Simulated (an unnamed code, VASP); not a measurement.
# Cross-check of AlP between VASP and the unnamed code, part 3 of 3

Aim: how closely do two programs agree when they are given the same cell, functional and k mesh? The cell is taken from a series of runs on this material, whose earlier steps may have relaxed, scaled, displaced or heated it; both programs get it as it stands.

VASP 6.6.1 and the unnamed code.

So far: The structure; the unnamed code: zone-centre phonons, LDA; VASP: zone-centre phonons, LDA.

## (3) VASP: zone-centre phonons, LDA (continued)

Level of this step: LDA; plane waves and PAW (Al, P) (VASP).

Parts of OUTCAR (step 3):

```text
ion  position               nearest neighbor table
   1  0.333  0.667  0.000-   4 2.35   4 2.35   4 2.35   3 2.36
   2  0.667  0.333  0.500-   3 2.35   3 2.35   3 2.35   4 2.36
   3  0.333  0.667  0.375-   2 2.35   2 2.35   2 2.35   1 2.36
   4  0.667  0.333  0.875-   1 2.35   1 2.35   1 2.35   2 2.36

  LATTYP: Found a hexagonal cell.
 ALAT       =     3.8296802308
 C/A-ratio  =     1.6423879875

 Subroutine GETGRP returns: Found 12 space group operations
 (whereof  6 operations were pure point group operations)

The static configuration has the point symmetry C_3v.
 The point group associated with its full space group is C_6v.

 Found     36 irreducible k-points:

   k-points           NKPTS =     36   k-points in BZ     NKDIM =     36   number of bands    NBANDS=     14

   dimension x,y,z NGX =    28 NGY =   28 NGZ =   48
   dimension x,y,z NGXF=    56 NGYF=   56 NGZF=   96

   ENCUT  =  500.0 eV  36.75 Ry    6.06 a.u.   6.98  6.98 11.47*2*pi/ulx,y,z

   NELECT =      16.0000    total number of electrons

 k-points in reciprocal lattice and weights: Automatic mesh
   0.00000000  0.00000000  0.00000000       0.003
   0.11111111  0.00000000  0.00000000       0.019
   0.22222222 -0.00000000  0.00000000       0.019
   0.33333333  0.00000000  0.00000000       0.019
   0.44444444 -0.00000000  0.00000000       0.019
   0.11111111  0.11111111  0.00000000       0.019
   0.22222222  0.11111111  0.00000000       0.037
   0.33333333  0.11111111  0.00000000       0.037
   0.44444444  0.11111111  0.00000000       0.019
[...]
0.33333333  0.22222222  0.50000000       0.037
   0.33333333  0.33333333  0.50000000       0.006

 average (electrostatic) potential at core
       1 -73.0846       2 -73.0846       3 -83.5761       4 -83.5761

  Total        0.2070428      0.2070428      0.2121399      0.0000000     -0.0000000      0.0000000
  in kB        4.1521859      4.1521859      4.2544074      0.0000000     -0.0000000      0.0000000
  external PRESSURE =       4.1862597 kB  Pullay stress =       0.0000000 kB

  energy-cutoff  :      500.00
  volume of cell :       79.89
[...]
3.829680231 -0.000000000  0.000000000     0.261118407  0.150756782  0.000000000
    -1.914840115  3.316600368  0.000000000     0.000000000  0.301513565  0.000000000
     0.000000000  0.000000000  6.289820807     0.000000000  0.000000000  0.158987041

 POSITION                                       TOTAL-FORCE (eV/Angst)
 -----------------------------------------------------------------------------------
      0.00000      2.21107      0.00082         0.000000     -0.000000      0.001542
      1.91484      1.10553      3.14573        -0.000000     -0.000000      0.001542
      0.00000      2.21107      2.35786        -0.000000     -0.000000     -0.001542
      1.91484      1.10553      5.50277         0.000000      0.000000     -0.001542
 -----------------------------------------------------------------------------------
    total drift:                               -0.000000      0.000000      0.000275

 MACROSCOPIC STATIC DIELECTRIC TENSOR (including local field effects in DFT)
 ------------------------------------------------------
           8.417479     0.000000     0.000000
           0.000000     8.417479    -0.000000
           0.000000     0.000000     8.581084
 ------------------------------------------------------

 PIEZOELECTRIC TENSOR (including local field effects)  for field in x, y, z        (C/m^2)
          XX          YY          ZZ          XY          YZ          ZX
  --------------------------------------------------------------------------------
  x     0.00000    -0.00000     0.00000     0.00000     0.00000     0.38166
  y    -0.00000    -0.00000    -0.00000     0.00000     0.38166     0.00000
  z     0.36501     0.36501    -0.71381     0.00000     0.00000     0.00000

 BORN EFFECTIVE CHARGES (including local field effects) (in |e|, cummulative output)
 ---------------------------------------------------------------------------------
 ion    1
    1     2.16019     0.00000     0.00000
    2     0.00000     2.16019     0.00000
    3    -0.00000     0.00000     2.31568
 ion    2
    1     2.16019     0.00000    -0.00000
    2     0.00000     2.16019     0.00000
    3     0.00000     0.00000     2.31568
 ion    3
    1    -2.16019    -0.00000     0.00000
    2    -0.00000    -2.16019     0.00000
    3    -0.00000     0.00000    -2.31568
 ion    4
    1    -2.16019    -0.00000    -0.00000
    2    -0.00000    -2.16019    -0.00000
    3     0.00000    -0.00000    -2.31568

 Eigenvectors and eigenvalues of the dynamical matrix
 ----------------------------------------------------

   1 f  =   13.246932 THz    83.232927 2PiTHz  441.870081 cm-1    54.784883 meV
             X         Y         Z           dx          dy          dz
      0.000000  2.211067  0.000819     0.336735    0.392154   -0.000000
      1.914840  1.105533  3.145730     0.336735    0.392154   -0.000000
      0.000000  2.211067  2.357863    -0.314344   -0.366078    0.000000
      1.914840  1.105533  5.502774    -0.314344   -0.366078    0.000000

   2 f  =   13.246932 THz    83.232927 2PiTHz  441.870081 cm-1    54.784883 meV
             X         Y         Z           dx          dy          dz
      0.000000  2.211067  0.000819     0.392154   -0.336735   -0.000000
      1.914840  1.105533  3.145730     0.392154   -0.336735   -0.000000
      0.000000  2.211067  2.357863    -0.366078    0.314344    0.000000
      1.914840  1.105533  5.502774    -0.366078    0.314344    0.000000

   3 f  =   13.063905 THz    82.082935 2PiTHz  435.764961 cm-1    54.027945 meV
             X         Y         Z           dx          dy          dz
      0.000000  2.211067  0.000819    -0.000000   -0.000000   -0.516946
      1.914840  1.105533  3.145730    -0.000000   -0.000000   -0.516946
      0.000000  2.211067  2.357863     0.000000    0.000000    0.482460
      1.914840  1.105533  5.502774     0.000000    0.000000    0.482460

   4 f  =   12.831220 THz    80.620934 2PiTHz  428.003433 cm-1    53.065639 meV
             X         Y         Z           dx          dy          dz
      0.000000  2.211067  0.000819     0.335411    0.390617    0.000000
      1.914840  1.105533  3.145730    -0.335411   -0.390617    0.000000
      0.000000  2.211067  2.357863     0.315752    0.367721   -0.000000
      1.914840  1.105533  5.502774    -0.315752   -0.367721   -0.000000

   5 f  =   12.831220 THz    80.620934 2PiTHz  428.003433 cm-1    53.065639 meV
             X         Y         Z           dx          dy          dz
      0.000000  2.211067  0.000819     0.390617   -0.335411    0.000000
      1.914840  1.105533  3.145730    -0.390617    0.335411    0.000000
      0.000000  2.211067  2.357863     0.367721   -0.315752   -0.000000
      1.914840  1.105533  5.502774    -0.367721    0.315752   -0.000000

   6 f  =   12.093952 THz    75.988543 2PiTHz  403.410822 cm-1    50.016545 meV
             X         Y         Z           dx          dy          dz
      0.000000  2.211067  0.000819     0.000000    0.000000    0.574626
      1.914840  1.105533  3.145730    -0.000000   -0.000000   -0.574626
      0.000000  2.211067  2.357863     0.000000    0.000000   -0.412074
      1.914840  1.105533  5.502774    -0.000000   -0.000000    0.412074

   7 f  =   10.078562 THz    63.325471 2PiTHz  336.184632 cm-1    41.681563 meV
             X         Y         Z           dx          dy          dz
      0.000000  2.211067  0.000819    -0.000000    0.000000    0.412074
      1.914840  1.105533  3.145730     0.000000   -0.000000   -0.412074
      0.000000  2.211067  2.357863    -0.000000    0.000000    0.574626
      1.914840  1.105533  5.502774     0.000000   -0.000000   -0.574626

   8 f  =    2.965475 THz    18.632628 2PiTHz   98.917592 cm-1    12.264213 meV
             X         Y         Z           dx          dy          dz
      0.000000  2.211067  0.000819    -0.315754   -0.367719    0.000000
      1.914840  1.105533  3.145730     0.315754    0.367719   -0.000000
      0.000000  2.211067  2.357863     0.335414    0.390614   -0.000000
      1.914840  1.105533  5.502774    -0.335414   -0.390614   -0.000000

   9 f  =    2.965475 THz    18.632628 2PiTHz   98.917592 cm-1    12.264213 meV
             X         Y         Z           dx          dy          dz
      0.000000  2.211067  0.000819    -0.367719    0.315754    0.000000
      1.914840  1.105533  3.145730     0.367719   -0.315754    0.000000
      0.000000  2.211067  2.357863     0.390614   -0.335414    0.000000
      1.914840  1.105533  5.502774    -0.390614    0.335414    0.000000

  10 f/i=    0.000213 THz     0.001340 2PiTHz    0.007112 cm-1     0.000882 meV
             X         Y         Z           dx          dy          dz
      0.000000  2.211067  0.000819    -0.000000    0.000000    0.482460
      1.914840  1.105533  3.145730    -0.000000    0.000000    0.482460
      0.000000  2.211067  2.357863    -0.000000    0.000000    0.516946
      1.914840  1.105533  5.502774    -0.000000    0.000000    0.516946

  11 f/i=    0.001319 THz     0.008286 2PiTHz    0.043988 cm-1     0.005454 meV
             X         Y         Z           dx          dy          dz
      0.000000  2.211067  0.000819     0.376928   -0.301248    0.000000
      1.914840  1.105533  3.145730     0.376928   -0.301248    0.000000
      0.000000  2.211067  2.357863     0.403777   -0.322706    0.000000
      1.914840  1.105533  5.502774     0.403777   -0.322706    0.000000

  12 f/i=    0.001319 THz     0.008286 2PiTHz    0.043988 cm-1     0.005454 meV
             X         Y         Z           dx          dy          dz
      0.000000  2.211067  0.000819    -0.301248   -0.376928    0.000000
      1.914840  1.105533  3.145730    -0.301248   -0.376928    0.000000
      0.000000  2.211067  2.357863    -0.322706   -0.403777    0.000000
      1.914840  1.105533  5.502774    -0.322706   -0.403777    0.000000

 MACROSCOPIC STATIC DIELECTRIC TENSOR IONIC CONTRIBUTION
 ------------------------------------------------------
           2.041675     0.000000    -0.000000
           0.000000     2.041675    -0.000000
          -0.000000    -0.000000     2.412420
 ------------------------------------------------------

 ELASTIC MODULI CONTR FROM IONIC RELAXATION (kBar)
 Direction    XX          YY          ZZ          XY          YZ          ZX
 --------------------------------------------------------------------------------
 XX        -377.5809    156.2939    209.0667     -0.0000      0.0000      0.0000
 YY         156.2939   -377.5809    209.0667     -0.0000     -0.0000     -0.0000
 ZZ         209.0667    209.0667   -395.0425      0.0000     -0.0000     -0.0000
 XY          -0.0000     -0.0000      0.0000   -266.9374     -0.0000     -0.0000
 YZ          -0.0000     -0.0000     -0.0000     -0.0000   -116.3291     -0.0000
 ZX           0.0000     -0.0000     -0.0000     -0.0000     -0.0000   -129.5843
 --------------------------------------------------------------------------------

 PIEZOELECTRIC TENSOR IONIC CONTR  for field in x, y, z        (C/m^2)
          XX          YY          ZZ          XY          YZ          ZX
  --------------------------------------------------------------------------------
  x     0.00000    -0.00000    -0.00000    -0.00000    -0.00000    -0.48400
  y    -0.00000    -0.00000    -0.00000    -0.00000    -0.45857    -0.00000
  z    -0.48614    -0.48614     0.91859    -0.00000     0.00000     0.00000
```

## (4) Comparison

Known differences besides the potentials themselves: the two LDA forms differ slightly; fixed occupations in the unnamed code, narrow Gaussian smearing in VASP; VASP's response is taken on the typed mesh, the unnamed code refines its own for the field response alone; the cutoff is 653.07 eV in the unnamed code and 500 eV in VASP; VASP's log shows a relativistic correction to its local exchange, the unnamed code's none. Total energies have different zeros and are not compared.

Both answers:

| quantity | unnamed code | VASP | difference |
| --- | --- | --- | --- |
| ε∞ xx | 8.28 | 8.42 | -1.68 % |
| ε∞ yy | 8.28 | 8.42 | -1.68 % |
| ε∞ zz | 8.65 | 8.58 | +0.86 % |
| Born charge of Al1 (mean of the diagonal) (e) | 2.20 | 2.21 | -0.01 |
| Born charge of P3 (mean of the diagonal) (e) | -2.20 | -2.21 | +0.01 |
| optical mode 1 to 2 (cm⁻¹) | 100.2 | 98.9 | +1.33 % |
| optical mode 3 (cm⁻¹) | 335.8 | 336.2 | -0.10 % |
| optical mode 4 (cm⁻¹) | 399.6 | 403.4 | -0.96 % |
| optical mode 5 to 6 (cm⁻¹) | 425.6 | 428.0 | -0.56 % |
| optical mode 7 (cm⁻¹) | 433.9 | 435.8 | -0.42 % |
| optical mode 8 to 9 (cm⁻¹) | 439.7 | 441.9 | -0.48 % |

Modes are paired by rising frequency, not by their patterns, so a pair may set unlike modes beside each other; they are those without the splitting of longitudinal modes.

## (5) What came out

```json
{
  "r.m.s. difference of the optical zone-centre modes, each program's sorted by frequency (zone-centre phonons, LDA)": "2.2 cm⁻¹",
  "difference in ε∞ xx (zone-centre phonons, LDA)": "-1.7 %"
}
```

The r.m.s. difference of the optical zone-centre modes, each program's sorted by frequency is 2.2 cm⁻¹ (zone-centre phonons, LDA). Among the rows given in per cent, the largest difference of the zone-centre phonons, LDA pair is in ε∞ xx, -1.7 %. How closely two codes agree says nothing of how well the functional describes the real material.

Run times and hardware (LDA, AlP, 4 atoms, k-mesh 9×9×4), on shared hosts:

| program | run | cutoff | hardware | wall time |
| --- | --- | --- | --- | --- |
| VASP | DFPT phonons and dielectric response | 500 eV | 2 MPI ranks of AMD EPYC 7R43 (Zen 3) | not given |
| unnamed code | DFPT phonons | 653.1 eV | 4 threads of Arm Neoverse V1 | 39 s |

[Lines on the potential files, build, host, timing and source positions are cut from VASP's logs without a mark.]

[Logs are printed without paths, hosts, clocks, repeated set-up lines and the standing remarks that a program may print on its own settings, such as how far it seeks lower states.]

[Hosts, paths, dates, database ids (printed as entryN), source tags and the programs' standing remarks are cut or masked in the printed files.]

[VASP runs that did not converge can be left out without a line of their own.]
